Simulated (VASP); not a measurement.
# TiOs (Pm-3m) in VASP: single point with r2SCAN

Aim: the single point of TiOs with r2SCAN.

Program: VASP 6.6.1. These are calculated values, not measurements. Logs are shortened: lines on timing, memory, paths and dates and some standing lists are left out, and cuts for length are marked.

**1. The cell of the first run**

Symmetry: Pm-3m, No. 221, cubic system. Conventional cell: a = 3.038 Å, b = 3.038 Å, c = 3.038 Å, α = 90.00°, β = 90.00°, γ = 90.00°. Within 3.5 Å of Ti (site symmetry m-3m) lie 8 Os at 2.63 Å and 6 Ti at 3.04 Å. Within 3.5 Å of Os (site symmetry m-3m) lie 8 Ti at 2.63 Å and 6 Os at 3.04 Å.

**2. Single point, r2SCAN**

File POSCAR:

```
TiOs
1.0
    3.0383732756      0.0000000000      0.0000000000
    0.0000000000      3.0383732756      0.0000000000
    0.0000000000      0.0000000000      3.0383732756
Ti Os
1 1
Direct
    0.5000000000      0.5000000000      0.5000000000
    0.0000000000      0.0000000000      0.0000000000
```

File INCAR.step1:

```
SYSTEM = TiOs
PREC = Accurate
ENCUT = 620
ISMEAR = -1
SIGMA = 0.05
LREAL = .FALSE.
LASPH = .TRUE.
NELM = 120
NBANDS = 21
GGA = PE
ALGO = Normal
EDIFF = 1E-5
LWAVE = .TRUE.
LCHARG = .FALSE.
GGA_COMPAT = .FALSE.
```

File INCAR.step2:

```
SYSTEM = TiOs
PREC = Accurate
ENCUT = 620
EDIFF = 1E-6
ISMEAR = -1
SIGMA = 0.05
LREAL = .FALSE.
LASPH = .TRUE.
NELM = 120
ALGO = Normal
ISIF = 2
LWAVE = .FALSE.
LCHARG = .TRUE.
METAGGA = R2SCAN
LMIXTAU = .TRUE.
LELF = .TRUE.
LVHAR = .TRUE.
NBANDS = 21
ISTART = 1
GGA_COMPAT = .FALSE.
```

File KPOINTS:

```
regular mesh
0
G
  9 9 9
  0 0 0
```

Potentials or basis: VASP PAW PBE potentials, release 64 (Ti_sv, Os_sv_GW).

Run with:

```
$ cat potpaw_PBE.64/Ti_sv/POTCAR potpaw_PBE.64/Os_sv_GW/POTCAR > POTCAR
$ cp INCAR.step1 INCAR
$ mpirun -np 1 vasp_std > vasp.out
$ cp INCAR.step2 INCAR
$ mpirun -np 1 vasp_std > vasp.out
```

OUTCAR:

```text
SYSTEM = TiOs
   PREC = Accurate
   ENCUT = 620
   EDIFF = 1E-6
   ISMEAR = -1
   LREAL = .FALSE.
   LASPH = .TRUE.
   NELM = 120
   ISIF = 2
   METAGGA = R2SCAN
   ISTART = 1

 ion  position               nearest neighbor table
   1  0.500  0.500  0.500-   2 2.63   2 2.63   2 2.63   2 2.63   2 2.63   2 2.63   2 2.63   2 2.63

   2  0.000  0.000  0.000-   1 2.63   1 2.63   1 2.63   1 2.63   1 2.63   1 2.63   1 2.63   1 2.63

  LATTYP: Found a simple cubic cell.
 ALAT       =     3.0383732756

  Lattice vectors:

 A1 = (   3.0383732756,   0.0000000000,   0.0000000000)
 A2 = (   0.0000000000,   3.0383732756,   0.0000000000)
 A3 = (   0.0000000000,   0.0000000000,   3.0383732756)

Analysis of symmetry for initial positions (statically):
=====================================================================
 Subroutine PRICEL returns:
 Original cell was already a primitive cell.

 Routine SETGRP: Setting up the symmetry group for a
 simple cubic supercell.

 Subroutine GETGRP returns: Found 48 space group operations
 (whereof 48 operations were pure point group operations)
 out of a pool of 48 trial point group operations.

The static configuration has the point symmetry O_h .

Analysis of symmetry for dynamics (positions and initial velocities):
=====================================================================
 Subroutine PRICEL returns:
 Original cell was already a primitive cell.

 Routine SETGRP: Setting up the symmetry group for a
 simple cubic supercell.

 Subroutine GETGRP returns: Found 48 space group operations
 (whereof 48 operations were pure point group operations)
 out of a pool of 48 trial point group operations.

The dynamic configuration has the point symmetry O_h .

 Subroutine INISYM returns: Found 48 space group operations
 (whereof 48 operations are pure point group operations),
 and found     1 'primitive' translations

----------------------------------------------------------------------------------------

                                     Primitive cell

  volume of cell :      28.0494

  direct lattice vectors                    reciprocal lattice vectors
     3.038373276  0.000000000  0.000000000     0.329123485  0.000000000  0.000000000
     0.000000000  3.038373276  0.000000000     0.000000000  0.329123485  0.000000000
     0.000000000  0.000000000  3.038373276     0.000000000  0.000000000  0.329123485

  length of vectors
     3.038373276  3.038373276  3.038373276     0.329123485  0.329123485  0.329123485

  position of ions in fractional coordinates (direct lattice)
     0.500000000  0.500000000  0.500000000
     0.000000000  0.000000000  0.000000000

  ion indices of the primitive-cell ions
   primitive index   ion index
                 1           1
                 2           2

----------------------------------------------------------------------------------------

 KPOINTS: regular mesh

Automatic generation of k-mesh.
 Grid dimensions read from file:
 generate k-points for:    9    9    9

 Generating k-lattice:

  Cartesian coordinates                     Fractional coordinates (reciprocal lattice)
     0.036569276  0.000000000  0.000000000     0.111111111  0.000000000  0.000000000
     0.000000000  0.036569276  0.000000000     0.000000000  0.111111111  0.000000000
     0.000000000  0.000000000  0.036569276     0.000000000  0.000000000  0.111111111

  Length of vectors
     0.036569276  0.036569276  0.036569276

  Shift w.r.t. Gamma in fractional coordinates (k-lattice)
     0.000000000  0.000000000  0.000000000

 Subroutine IBZKPT returns following result:
 ===========================================

 Found     35 irreducible k-points:

 Following reciprocal coordinates:
            Coordinates               Weight
  0.000000  0.000000  0.000000      1.000000
  0.111111  0.000000  0.000000      6.000000
  0.222222  0.000000  0.000000      6.000000
  0.333333  0.000000  0.000000      6.000000
  0.444444  0.000000  0.000000      6.000000
  0.111111  0.111111  0.000000     12.000000
[... 16 lines left out ...]
  0.333333  0.333333  0.111111     24.000000
  0.444444  0.333333  0.111111     48.000000
 [... further k-points ...]
   k-points           NKPTS =     35   k-points in BZ     NKDIM =     35   number of bands    NBANDS=     21
   number of dos      NEDOS =    301   number of ions     NIONS =      2
   total plane-waves  NPLWV =  21952
   dimension x,y,z NGX =    28 NGY =   28 NGZ =   28
   dimension x,y,z NGXF=    56 NGYF=   56 NGZF=   56
   ions per type =               1   1
   NGX,Y,Z   is equivalent  to a cutoff of  15.32, 15.32, 15.32 a.u.
   NGXF,Y,Z  is equivalent  to a cutoff of  30.64, 30.64, 30.64 a.u.
 SYSTEM =  TiOs
   PREC   = accura    normal or accurate (medium, high low for compatibility)
   ISTART =      1    job   : 0-new  1-cont  2-samecut
   ICHARG =      0    charge: 1-file 2-atom 10-const
   ISPIN  =      1    spin polarized calculation?
   LNONCOLLINEAR =      F non collinear calculations
   LSORBIT =      F    spin-orbit coupling
   LASPH  =      T    aspherical Exc in radial PAW
   ENCUT  =  620.0 eV  45.57 Ry    6.75 a.u.   6.17  6.17  6.17*2*pi/ulx,y,z
   NELM   =    120;   NELMIN=  2; NELMDL=  0     # of ELM steps
   EDIFF  = 0.1E-05   stopping-criterion for ELM
   LREAL  =      F    real-space projection
   EDIFFG = 0.1E-04   stopping-criterion for IOM
   NSW    =      0    number of steps for IOM
   IBRION =     -1    ionic relax: 0-MD 1-quasi-New 2-CG
   NFREE  =      0    steps in history (QN), initial steepest desc. (CG)
   ISIF   =      2    stress and relaxation
   ISYM   =      2    0-nonsym 1-usesym 2-fastsym
   POTIM  = 0.5000    time-step for ionic-motion
   TEBEG  =    0.0;   TEEND  =   0.0 temperature during run
   PSTRESS=    0.0 pullay stress
   NELECT =      28.0000    total number of electrons
   NUPDOWN=      -1.0000    fix difference up-down
   EMIN   =  10.00;   EMAX   =-10.00  energy-range for DOS
   EFERMI =   0.00;   METHOD = LEGACY
   ISMEAR =    -1;   SIGMA  =   0.05  broadening in eV -4-tet -1-fermi 0-gaus
   EFERMI_NEDOS =   21; number of points for ismear=-14 and -15
   IALGO  =     38    algorithm
   IMIX   =      4    mixing-type and parameters
     AMIX     =   0.40;   BMIX     =  1.00
     AMIX_MAG =   1.60;   BMIX_MAG =  1.00
  volume/ion in A,a.u.               =      14.02        94.64
  Fermi-wavevector in a.u.,A,eV,Ry     =   1.636137  3.091851 36.422046  2.676945
  Thomas-Fermi vector in A             =   2.727494
   LORBIT       =      0    0 simple, 1 ext, 2 COOP (PROOUT), +10 PAW based schemes
   METAGGA = R2SCAN    functional components
   LHFCALC =     F    Hartree Fock is set to
   AEXX    =    0.0000 exact exchange contribution
   IVDW    =     0    specifies the selected vdW correction
   LEPSILON=     F    determine dielectric tensor
   LRPA    =     F    only Hartree local field effects (RPA)
 non-spin polarized calculation
  energy-cutoff  :      620.00
  volume of cell :       28.05
 maximum number of plane-waves:      1021
 NGX is ok and might be reduce to    28
   NGX = 13   NGY = 13   NGZ = 13

 number of electron      28.0000002 magnetization

 Free energy of the ion-electron system (eV)
  ---------------------------------------------------
  ext. energy  EPLUGINS =         0.00000000
  ---------------------------------------------------
  free energy    TOTEN  =       -68.60083223 eV

  energy without entropy =      -68.59545649  energy(sigma->0) =      -68.59814436

 E-fermi :  12.0019     XC(G=0): -14.8133

 val. band max:       11.9438447998   @ k =   0.4444   0.4444   0.1111
 cond. band min:      12.0230037305   @ k =   0.4444   0.4444   0.0000
 fundamental gap:      0.0791589307
 Fermi energy:        12.0018583167

 k-point     1 :       0.0000    0.0000    0.0000
  band No.  band energies     occupation
      1     -76.0012      2.00000
      2     -47.2595      2.00000
      3     -34.7170      2.00000
      4     -34.7170      2.00000
      5     -34.7170      2.00000
      6     -22.3409      2.00000
[... 13 lines left out ...]
     20      21.6545      0.00000
     21      21.6545      0.00000

 k-point     2 :       0.1111    0.0000    0.0000
  band No.  band energies     occupation
      1     -75.9998      2.00000
      2     -47.2572      2.00000
      3     -34.7374      2.00000
      4     -34.7139      2.00000
      5     -34.7139      2.00000
      6     -22.3776      2.00000
[... 13 lines left out ...]
     20      20.7217      0.00000
     21      22.5934      0.00000

 k-point     3 :       0.2222    0.0000    0.0000
  band No.  band energies     occupation
      1     -75.9974      2.00000
      2     -47.2515      2.00000
      3     -34.7895      2.00000
      4     -34.7067      2.00000
      5     -34.7067      2.00000
      6     -22.4695      2.00000
[... 13 lines left out ...]
     20      18.7874      0.00000
     21      24.6796      0.00000

 k-point     4 :       0.3333    0.0000    0.0000
  band No.  band energies     occupation
      1     -75.9947      2.00000
      2     -47.2450      2.00000
      3     -34.8481      2.00000
      4     -34.6984      2.00000
      5     -34.6984      2.00000
      6     -22.5727      2.00000
[... 13 lines left out ...]
     20      16.9984      0.00000
     21      27.1196      0.00000

 k-point     5 :       0.4444    0.0000    0.0000
  band No.  band energies     occupation
      1     -75.9931      2.00000
      2     -47.2407      2.00000
      3     -34.8862      2.00000
      4     -34.6930      2.00000
      5     -34.6930      2.00000
      6     -22.6392      2.00000
[... 13 lines left out ...]
     20      16.2278      0.00000
     21      28.7541      0.00000
[... 382 lines left out ...]
     20      18.9343      0.00000
     21      23.3265      0.00000

 k-point    22 :       0.4444    0.2222    0.1111
  band No.  band energies     occupation
      1     -75.9887      2.00000
      2     -47.2240      2.00000
      3     -34.8902      2.00000
      4     -34.7782      2.00000
      5     -34.7095      2.00000
      6     -22.5955      2.00000
[... 13 lines left out ...]
     20      17.1064      0.00000
     21      24.3422      0.00000

 k-point    23 :       0.3333    0.3333    0.1111
  band No.  band energies     occupation
      1     -75.9879      2.00000
      2     -47.2198      2.00000
      3     -34.8541      2.00000
      4     -34.8429      2.00000
      5     -34.7073      2.00000
      6     -22.5329      2.00000
[... 13 lines left out ...]
     20      18.8378      0.00000
     21      22.2307      0.00000

 k-point    24 :       0.4444    0.3333    0.1111
  band No.  band energies     occupation
      1     -75.9861      2.00000
      2     -47.2133      2.00000
      3     -34.8926      2.00000
      4     -34.8484      2.00000
      5     -34.7027      2.00000
      6     -22.5695      2.00000
[... 13 lines left out ...]
     20      17.5785      0.00000
     21      22.4062      0.00000

 [... further k-points ...]

------------------------ aborting loop because EDIFF is reached ----------------------------------------

  FORCE on cell =-STRESS in cart. coord.  units (eV):
  Direction    XX          YY          ZZ          XY          YZ          ZX
  --------------------------------------------------------------------------------------
  -------------------------------------------------------------------------------------
  Total        2.1874250      2.1874250      2.1874250      0.0000000      0.0000000     -0.0000000
  in kB      124.9454302    124.9454302    124.9454302      0.0000000      0.0000000     -0.0000000
  external PRESSURE =     124.9454302 kB  Pullay stress =       0.0000000 kB

 VOLUME and BASIS-vectors are now :
 -----------------------------------------------------------------------------
  energy-cutoff  :      620.00
  volume of cell :       28.05
      direct lattice vectors                 reciprocal lattice vectors
     3.038373276  0.000000000  0.000000000     0.329123485  0.000000000  0.000000000
     0.000000000  3.038373276  0.000000000     0.000000000  0.329123485  0.000000000
     0.000000000  0.000000000  3.038373276     0.000000000  0.000000000  0.329123485

 POSITION                                       TOTAL-FORCE (eV/Angst)
 -----------------------------------------------------------------------------------
      1.51919      1.51919      1.51919         0.000000      0.000000      0.000000
      0.00000      0.00000      0.00000         0.000000      0.000000      0.000000
 -----------------------------------------------------------------------------------
    total drift:                                0.000000      0.000000      0.000000

  FREE ENERGIE OF THE ION-ELECTRON SYSTEM (eV)
  ---------------------------------------------------
  free  energy   TOTEN  =       -68.6008322346 eV

  energy  without entropy=      -68.5954564851  energy(sigma->0) =      -68.59814436
```

It took 61 s on 1 thread of Intel Xeon 6975P-C (Granite Rapids), shared host; peak memory 0.19 GiB.

Results:

| Item | Value |
| --- | --- |
| Free energy | -68.6008 eV |
| Pressure | 12.5 GPa |
| Band gap on the k mesh | zero (bands 14 and 15 overlap by 0.56 eV) |

Caveat: the cell stands under pressure; the PAW data sets were made with another functional, which shifts forces and pressure a little; spin-orbit coupling is left out, which moves the levels of the heavy elements.

The gap in the log of VASP goes by the Fermi energy; the results here count the filled bands.